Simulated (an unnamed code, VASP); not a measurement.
# Cross-check of Ba8Sn8F49 (start site: F_i by the interstitialcy path) between VASP and the unnamed code

Wanted: the spread between two codes on one cell, functional and k mesh. The unnamed-code run is a path of several images between two structures; VASP solves one of them, and the two are compared there.

Program: the unnamed code. Level of theory: plane waves, with VASP 6.6.1 beside it; PBEsol. Results are calculated unless marked as measured.

## (1) Set-up

The cell holds 65 atoms: 8 Ba, 8 Sn and 49 F. Its edges and angles: a = 9.874 Å, b = 9.874 Å, c = 9.874 Å, α = 97.5°, β = 97.5°, γ = 97.5°. It derives from BaSnF6 (BaSnF6 (R-3)). Nearest the centre at fractional (0.327, 0.223, 0.058): F65 at 1.13 Å, F18 at 1.39 Å, Sn9 at 2.06 Å, F25 at 2.23 Å, F46 at 2.62 Å, F22 at 2.69 Å, F26 at 2.74 Å, Ba5 at 2.90 Å. The cell carries charge −1.

## (2) the unnamed code: path of images, PBEsol

The unnamed code runs on its default PAW (the set named soft_2) files.

A single point takes one fixed geometry, so differences don't come from the geometry; what else differs is listed under the comparison.

File input.yaml:

```yaml
crystal:
  lattice:
    - [7.42103037, 4.28453385, 4.90544117]
    - [-7.42103037, 4.28453385, 4.90544117]
    - [0.0, -8.5690678, 4.90544108]
  atoms:
    - { symbol: Ba, position: [0.01168864, 0.00248706, 0.00914172] }
    - { symbol: Sn, position: [0.25380107, 0.2653308, 0.24261188] }
    - { symbol: F, position: [0.12852847, 0.09184338, 0.27848564] }
    - { symbol: F, position: [0.27329106, 0.09870998, 0.09572948] }
    - { symbol: F, position: [0.41572621, 0.22556152, 0.36657647] }
    - { symbol: F, position: [0.16916928, 0.33505201, 0.40864319] }
    - { symbol: F, position: [0.34354369, 0.46760359, 0.30998334] }
    - { symbol: F, position: [0.08257542, 0.28561602, 0.11840104] }
    - { symbol: Ba, position: [0.00693901, 0.00174041, 0.48779554] }
    - { symbol: Sn, position: [0.24599177, 0.24779087, 0.74419596] }
    - { symbol: F, position: [0.13634901, 0.0809772, 0.78688364] }
    - { symbol: F, position: [0.28317025, 0.12734399, 0.58006132] }
    - { symbol: F, position: [0.41326209, 0.21327062, 0.85981181] }
    - { symbol: F, position: [0.19449089, 0.3785983, 0.88837148] }
    - { symbol: F, position: [0.36833476, 0.41141402, 0.70752849] }
    - { symbol: F, position: [0.07375949, 0.26908577, 0.62633309] }
    - { symbol: Ba, position: [0.00219875, 0.50021119, -0.00127334] }
    - { symbol: Sn, position: [0.257966, 0.74234835, 0.25356929] }
    - { symbol: F, position: [0.12176021, 0.58890149, 0.28534388] }
    - { symbol: F, position: [0.29138284, 0.62068138, 0.08948155] }
    - { symbol: F, position: [0.42495144, 0.73160016, 0.3841989] }
    - { symbol: F, position: [0.21736438, 0.87167593, 0.40986475] }
    - { symbol: F, position: [0.37941542, 0.90439108, 0.2139092] }
    - { symbol: F, position: [0.09694761, 0.78012125, 0.12751465] }
    - { symbol: Ba, position: [0.00212451, 0.49330917, 0.4964765] }
    - { symbol: Sn, position: [0.24997568, 0.74932956, 0.74179138] }
    - { symbol: F, position: [0.12230126, 0.58885529, 0.77427065] }
    - { symbol: F, position: [0.28340284, 0.62544572, 0.57923068] }
    - { symbol: F, position: [0.41237432, 0.70949611, 0.86226654] }
    - { symbol: F, position: [0.21889221, 0.86612225, 0.90965148] }
    - { symbol: F, position: [0.37325365, 0.91319688, 0.70985083] }
    - { symbol: F, position: [0.08833831, 0.78846362, 0.6210437] }
    - { symbol: Ba, position: [0.49039999, 0.0045509, 0.00028941] }
    - { symbol: Sn, position: [0.75168715, 0.24751769, 0.24648134] }
    - { symbol: F, position: [0.62310135, 0.08590789, 0.27738816] }
    - { symbol: F, position: [0.78974973, 0.12531169, 0.08546973] }
    - { symbol: F, position: [0.90534434, 0.20445717, 0.37213495] }
    - { symbol: F, position: [0.71740117, 0.36982645, 0.41132322] }
    - { symbol: F, position: [0.87610338, 0.41196957, 0.21712686] }
    - { symbol: F, position: [0.59583992, 0.28501178, 0.11986835] }
    - { symbol: Ba, position: [0.49817004, 0.00506285, 0.49372175] }
    - { symbol: Sn, position: [0.75303837, 0.24490661, 0.74886765] }
    - { symbol: F, position: [0.6289401, 0.08471556, 0.78634497] }
    - { symbol: F, position: [0.77912276, 0.12290651, 0.58199627] }
    - { symbol: F, position: [0.91687959, 0.21046232, 0.8679893] }
    - { symbol: F, position: [0.72173222, 0.37083407, 0.91177968] }
    - { symbol: F, position: [0.87052797, 0.41006327, 0.71060699] }
    - { symbol: F, position: [0.58767814, 0.28315068, 0.63057341] }
    - { symbol: Ba, position: [0.50464334, 0.50078946, -0.00683027] }
    - { symbol: Sn, position: [0.74928566, 0.74805501, 0.24805288] }
    - { symbol: F, position: [0.62713561, 0.58419704, 0.28152514] }
    - { symbol: F, position: [0.78746193, 0.62614527, 0.08558688] }
    - { symbol: F, position: [0.91093113, 0.7125894, 0.37129616] }
    - { symbol: F, position: [0.71431266, 0.87266063, 0.40914593] }
    - { symbol: F, position: [0.8746569, 0.90969673, 0.21369453] }
    - { symbol: F, position: [0.58792016, 0.7819638, 0.12274489] }
    - { symbol: Ba, position: [0.51699204, 0.50492043, 0.51403215] }
    - { symbol: Sn, position: [0.75787005, 0.75820763, 0.75353928] }
    - { symbol: F, position: [0.63880584, 0.59144057, 0.78895218] }
    - { symbol: F, position: [0.79281387, 0.63390527, 0.5909292] }
    - { symbol: F, position: [0.92021756, 0.72137809, 0.87590662] }
    - { symbol: F, position: [0.71802073, 0.87508718, 0.91660074] }
    - { symbol: F, position: [0.87843916, 0.91986967, 0.71610616] }
    - { symbol: F, position: [0.59296771, 0.78956442, 0.63179655] }
    - { symbol: F, position: [0.35273871, 0.33766988, 0.0957723] }
total_charge: -1
basis:
  ecutwfc: 420
  xc_grid: 2
hamiltonian:
  xc: pbesol
kpoints:
  mp_grid: { grid: [1, 1, 1], shift: [0.25, 0.25, 0.25] }
scf:
  occupations: { method: fixed }
  max_iter: 120
output:
  forces: true
neb:
  images: 5
  f_tol: 0.04
  climbing: true
  initial_path: idpp
  max_iterations: 45
  order_check: false
  final_atoms:
    - { symbol: Ba, position: [0.00408798, 0.00870573, -0.00395382] }
    - { symbol: Sn, position: [0.25717175, 0.25752948, 0.25458851] }
    - { symbol: F, position: [0.12675639, 0.11281907, 0.3058432] }
    - { symbol: F, position: [0.16676716, -0.09476685, 0.14706918] }
    - { symbol: F, position: [0.42406425, 0.21511139, 0.36429667] }
    - { symbol: F, position: [0.23555583, 0.37522479, 0.4267213] }
    - { symbol: F, position: [0.37744224, 0.42169513, 0.2173079] }
    - { symbol: F, position: [0.0934149, 0.2939246, 0.13216584] }
    - { symbol: Ba, position: [0.00442059, 0.00286668, 0.4980484] }
    - { symbol: Sn, position: [0.2597519, 0.25269342, 0.74744989] }
    - { symbol: F, position: [0.13376738, 0.08980624, 0.77864736] }
    - { symbol: F, position: [0.29422165, 0.1335656, 0.58360859] }
    - { symbol: F, position: [0.41991149, 0.21504907, 0.87151997] }
    - { symbol: F, position: [0.22152543, 0.3708475, 0.91293578] }
    - { symbol: F, position: [0.38178733, 0.41959126, 0.72151638] }
    - { symbol: F, position: [0.09463577, 0.29104095, 0.63000008] }
    - { symbol: Ba, position: [-7.974e-05, 0.48760415, -0.01646112] }
    - { symbol: Sn, position: [0.23935133, 0.7589849, 0.24671102] }
    - { symbol: F, position: [0.16995128, 0.59293562, 0.33148763] }
    - { symbol: F, position: [0.27906537, 0.63511932, 0.08465201] }
    - { symbol: F, position: [0.41288903, 0.72321181, 0.37194507] }
    - { symbol: F, position: [0.21889786, 0.88321404, 0.41778619] }
    - { symbol: F, position: [0.40580788, 0.9060667, 0.22749317] }
    - { symbol: F, position: [0.03692791, 0.69121285, 0.15723857] }
    - { symbol: Ba, position: [0.01134942, 0.50502203, 0.49821661] }
    - { symbol: Sn, position: [0.25723215, 0.7551789, 0.74871582] }
    - { symbol: F, position: [0.13501783, 0.59037379, 0.78316012] }
    - { symbol: F, position: [0.30027801, 0.62948321, 0.59509203] }
    - { symbol: F, position: [0.4188516, 0.72443863, 0.87741979] }
    - { symbol: F, position: [0.21991903, 0.882155, 0.904329] }
    - { symbol: F, position: [0.37943911, 0.91605335, 0.71034852] }
    - { symbol: F, position: [0.09262605, 0.78432684, 0.62436222] }
    - { symbol: Ba, position: [0.50029479, 0.0013421, 0.01026175] }
    - { symbol: Sn, position: [0.75541329, 0.25982678, 0.25048297] }
    - { symbol: F, position: [0.63845904, 0.09207197, 0.28156512] }
    - { symbol: F, position: [0.79502179, 0.1392811, 0.08799824] }
    - { symbol: F, position: [0.91598229, 0.22700398, 0.37781708] }
    - { symbol: F, position: [0.71668131, 0.38061699, 0.4122884] }
    - { symbol: F, position: [0.87928618, 0.42239429, 0.21697355] }
    - { symbol: F, position: [0.59155768, 0.29197597, 0.12734347] }
    - { symbol: Ba, position: [0.50234832, -0.00735662, 0.48891254] }
    - { symbol: Sn, position: [0.7466015, 0.24827024, 0.74269433] }
    - { symbol: F, position: [0.62972749, 0.08514831, 0.78252313] }
    - { symbol: F, position: [0.78339697, 0.12592523, 0.58031202] }
    - { symbol: F, position: [0.91332629, 0.2127675, 0.86172454] }
    - { symbol: F, position: [0.71513492, 0.36997379, 0.90755928] }
    - { symbol: F, position: [0.87087875, 0.41084843, 0.70769142] }
    - { symbol: F, position: [0.58493976, 0.28577028, 0.62219892] }
    - { symbol: Ba, position: [0.49958519, 0.50784887, 0.00214164] }
    - { symbol: Sn, position: [0.76237377, 0.74802736, 0.24257135] }
    - { symbol: F, position: [0.63310152, 0.59172748, 0.28321468] }
    - { symbol: F, position: [0.7729325, 0.6174272, 0.07553588] }
    - { symbol: F, position: [0.91569878, 0.71624313, 0.37893832] }
    - { symbol: F, position: [0.72451124, 0.87411678, 0.40352678] }
    - { symbol: F, position: [0.88423377, 0.91204142, 0.20919323] }
    - { symbol: F, position: [0.60032192, 0.78779346, 0.12126614] }
    - { symbol: Ba, position: [0.50310745, 0.51388974, 0.49359525] }
    - { symbol: Sn, position: [0.7568922, 0.75363905, 0.75122632] }
    - { symbol: F, position: [0.63216127, 0.59259951, 0.78618785] }
    - { symbol: F, position: [0.79215851, 0.63026773, 0.58954092] }
    - { symbol: F, position: [0.92077721, 0.72020073, 0.87328858] }
    - { symbol: F, position: [0.72292239, 0.87891925, 0.91258424] }
    - { symbol: F, position: [0.87872564, 0.91606291, 0.71294567] }
    - { symbol: F, position: [0.59527357, 0.78798853, 0.62573838] }
    - { symbol: F, position: [0.29176912, 0.14177723, 0.08743805] }
```

Launch:

```bash
$ dft run input.yaml --threads 32 --pin off --max-ram 84787MiB --backend cuda --events-out ev --progress --plain --runs-dir out --max-vram 78GiB
```

The program printed:

```text
Warning: neb: disabling space-group detection — the band's intermediate images generally break the endpoint symmetry, so the full k-mesh is solved, and no spatial operation symmetrises the density, ex [...]
Engine: dft, aarch64-unknown-linux-gnu
[...]
Pseudopotential: Ba, paw, valence charge 10, recommended cutoff 420 eV (normal), Ba.paw
Pseudopotential: Sn, paw, valence charge 14, recommended cutoff 420 eV (normal), Sn.paw
Pseudopotential: F, paw, valence charge 7, recommended cutoff 420 eV (normal), F.paw
Functional definition: PBEsol
[...]
Crystal: 65 atoms, lattice volume = 935.830 Å³
Basis set: ecut = 420 eV, 18341 PW (Γ), exchange–correlation on 144×144×144 points (8 copies of the dense FFT grid, shifted against one another)
Bands: 333, of which v1, the nominal top of the filled ones, is band 268 counted from 1 (267 counted from 0)
[...]
SCF iter   1: F=—  HF=-133776.520584 eV  |F-HF|=—  |Δ(HF+E_count)|=         —  Δρ=1.90e-2  dr2=2.06e0  ethr=1.77e-3  ⟨swp⟩=5.0  Hψ=1128  notcnv=0  defer=62
[...]
SCF iter   2: F=—  HF=-133775.909665 eV  |F-HF|=—  |Δ(HF+E_count)|=   6.11e-1  Δρ=3.25e-3  dr2=4.80e-2  ethr=3.85e-4  ⟨swp⟩=2.0  Hψ=509  notcnv=0  defer=58
[...]
SCF iter   9: F=-133775.910087 eV  HF=-133775.910087 eV  |F-HF|=5.12e-9  |Δ(HF+E_count)|=   1.36e-7  Δρ=1.42e-6  dr2=1.41e-8  ethr=1.87e-11  ⟨swp⟩=5.0  Hψ=1256  notcnv=0
SCF 1 converged in 9 iterations: F = -133775.910087 eV  dr2 = 1.41e-8
[...]
SCF 3 converged in 9 iterations: F = -133775.622475 eV  dr2 = 1.07e-8
[...]
SCF 8 converged in 10 iterations: F = -133775.634347 eV  dr2 = 7.86e-9
[...]
SCF 98 converged in 8 iterations: F = -133775.877419 eV  dr2 = 1.02e-8
[...]
SCF 103 converged in 6 iterations: F = -133775.790345 eV  dr2 = 3.86e-8
[...]
```

The job ended after 36 s (1 × NVIDIA GB200 (shared by up to 2 runs) with 32 threads of Arm Neoverse V2, shared host; peak memory 2.1 GiB).

[end of part 1 of 2]

[Lines on the potential files, build, host, timing and source positions are cut from VASP's logs without a mark.]

[Logs are printed without paths, hosts, clocks, repeated set-up lines and the standing remarks that a program may print on its own settings, such as how far it seeks lower states.]

[Hosts, paths, dates, database ids (printed as entryN), source tags and the programs' standing remarks are cut or masked in the printed files.]

[VASP runs that did not converge can be left out without a line of their own.]
